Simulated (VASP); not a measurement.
# Mo (Im-3m) in VASP: a series of runs, part 2 of 2

VASP 6.6.1. The steps go on from the part before.

### 4 Single point, PBE (a relaxed cell with its volume scaled by 1.09)

INCAR reads:

```
PREC = Accurate
ENCUT = 520
EDIFF = 1E-7
ISMEAR = 0
SIGMA = 0.1
LREAL = F
LASPH = T
NELM = 60
ALGO = Normal
ISIF = 2
LWAVE = F
LCHARG = F
GGA = PE
```

KPOINTS reads:

```
Automatic mesh
0
Gamma
  18 18 18
```

POSCAR reads:

```
Mo                                      
1.0
   -1.6272950970      1.6272950970      1.6272950970
    1.6272950970     -1.6272950970      1.6272950970
    1.6272950970      1.6272950970     -1.6272950970
  Mo            
     1
Direct
     0.0000000000000000    0.0000000000000000    0.0000000000000000
```

Potentials or basis: VASP PAW PBE potentials, release 64 (Mo_sv).

The run is started by

```
cat potpaw_PBE.64/Mo_sv/POTCAR > POTCAR
mpirun -np 1 vasp_std > vasp.out
```

OUTCAR:

```text
PREC = Accurate
   ENCUT = 520
   EDIFF = 1E-7
   ISMEAR = 0
   LREAL = F
   LASPH = T
   NELM = 60
   ISIF = 2
   GGA = PE

 ion  position               nearest neighbor table
   1  0.000  0.000  0.000-

  LATTYP: Found a body centered cubic cell.
 ALAT       =     3.2545901940

  Lattice vectors:

 A1 = (  -1.6272950970,   1.6272950970,   1.6272950970)
 A2 = (   1.6272950970,  -1.6272950970,   1.6272950970)
 A3 = (   1.6272950970,   1.6272950970,  -1.6272950970)

Analysis of symmetry for initial positions (statically):
=====================================================================
 Subroutine PRICEL returns:
 Original cell was already a primitive cell.

 Routine SETGRP: Setting up the symmetry group for a
 body centered cubic supercell.

 Subroutine GETGRP returns: Found 48 space group operations
 (whereof 48 operations were pure point group operations)
 out of a pool of 48 trial point group operations.

The static configuration has the point symmetry O_h .

Analysis of symmetry for dynamics (positions and initial velocities):
=====================================================================
[... 161 lines left out ...]
 cond. band min:      11.1027594501   @ k =  -0.1667   0.1667   0.1111
 fundamental gap:      0.0441121604
 Fermi energy:        11.0838989120

 k-point     1 :       0.0000    0.0000    0.0000
  band No.  band energies     occupation
      1     -50.2090      2.00000
      2     -23.6678      2.00000
      3     -23.6678      2.00000
      4     -23.6678      2.00000
      5       4.1926      2.00000
      6       9.8894      2.00000
      7       9.8894      2.00000
      8       9.8894      2.00000
      9      12.5671      0.00000
     10      12.5671      0.00000
     11      25.7437      0.00000
[... 309 lines left out ...]
 k-point    24 :       0.3889    0.1111    0.0000
  band No.  band energies     occupation
      1     -50.0321      2.00000
      2     -24.6261      2.00000
      3     -24.0262      2.00000
      4     -23.7178      2.00000
      5       6.6790      2.00000
      6       8.2441      2.00000
      7      10.9829      1.84673
      8      12.4497      0.00000
      9      13.4137      0.00000
     10      15.7826      0.00000
     11      21.4968      0.00000

 [... further k-points ...]
[... 5 lines left out ...]
  --------------------------------------------------------------------------------------
  -------------------------------------------------------------------------------------
  Total       -1.9956937     -1.9956937     -1.9956937     -0.0000000     -0.0000000      0.0000000
  in kB     -185.5006943   -185.5006943   -185.5006943     -0.0000000     -0.0000000      0.0000000
  external PRESSURE =    -185.5006943 kB  Pullay stress =       0.0000000 kB

 VOLUME and BASIS-vectors are now :
 -----------------------------------------------------------------------------
  energy-cutoff  :      520.00
  volume of cell :       17.24
      direct lattice vectors                 reciprocal lattice vectors
    -1.627295097  1.627295097  1.627295097     0.000000000  0.307258346  0.307258346
     1.627295097 -1.627295097  1.627295097     0.307258346  0.000000000  0.307258346
     1.627295097  1.627295097 -1.627295097     0.307258346  0.307258346  0.000000000

 POSITION                                       TOTAL-FORCE (eV/Angst)
 -----------------------------------------------------------------------------------
      0.00000      0.00000      0.00000        -0.000000     -0.000000      0.000000
 -----------------------------------------------------------------------------------
    total drift:                                0.000000      0.000000      0.000000

  FREE ENERGIE OF THE ION-ELECTRON SYSTEM (eV)
  ---------------------------------------------------
  free  energy   TOTEN  =       -10.8467126192 eV

  energy  without entropy=      -10.8433432006  energy(sigma->0) =      -10.84502791
```

stdout:

```text
POSCAR found type information on POSCAR Mo
 POSCAR found :  1 types and       1 ions
 scaLAPACK will be used
 LDA part: xc-table for (Slater+PW92), standard interpolation
 POSCAR, INCAR and KPOINTS ok, starting setup
 FFT: planning ... GRIDC
 FFT: planning ... GRID_SOFT
 FFT: planning ... GRID
 WAVECAR not read
 entering main loop
```

It took 20 s on 1 thread of Intel Xeon Platinum 8259CL at 2.50GHz (Skylake/Cascade Lake), shared host; peak memory 0.16 GiB.

What came out:

| Property | Result |
| --- | --- |
| Free energy | -10.8467 eV |
| Pressure | -18.6 GPa |
| Band gap on the k mesh | none (metal or under the smearing width) |

Caveat: so large a pressure means that the cell lies far from this level's equilibrium, or that cutoff or potentials fall short.

### 5 Overview

| cell | gap on the mesh (eV) | pressure (GPa) |
| --- | --- | --- |
| a relaxed cell with its volume scaled by 1.06 | none | -13.3 |
| a relaxed cell with its volume scaled by 0.91 | none | 30.1 |
| a relaxed cell with its volume scaled by 1.09 | none | -18.6 |

Alike in all rows: task single point; level PBE; potentials or basis VASP PAW PBE potentials, release 64 (Mo_sv); no spin polarisation; k mesh 18 × 18 × 18; cutoff (eV) 520; smearing gaussian 0.1 eV.

Caveats: the pressure on the cell as given is tens of GPa (some runs); so large a pressure means that the cell lies far from this level's equilibrium, or that cutoff or potentials fall short (some runs).

Total energies depend on the potentials used, so only differences within one code and one set of settings carry meaning.
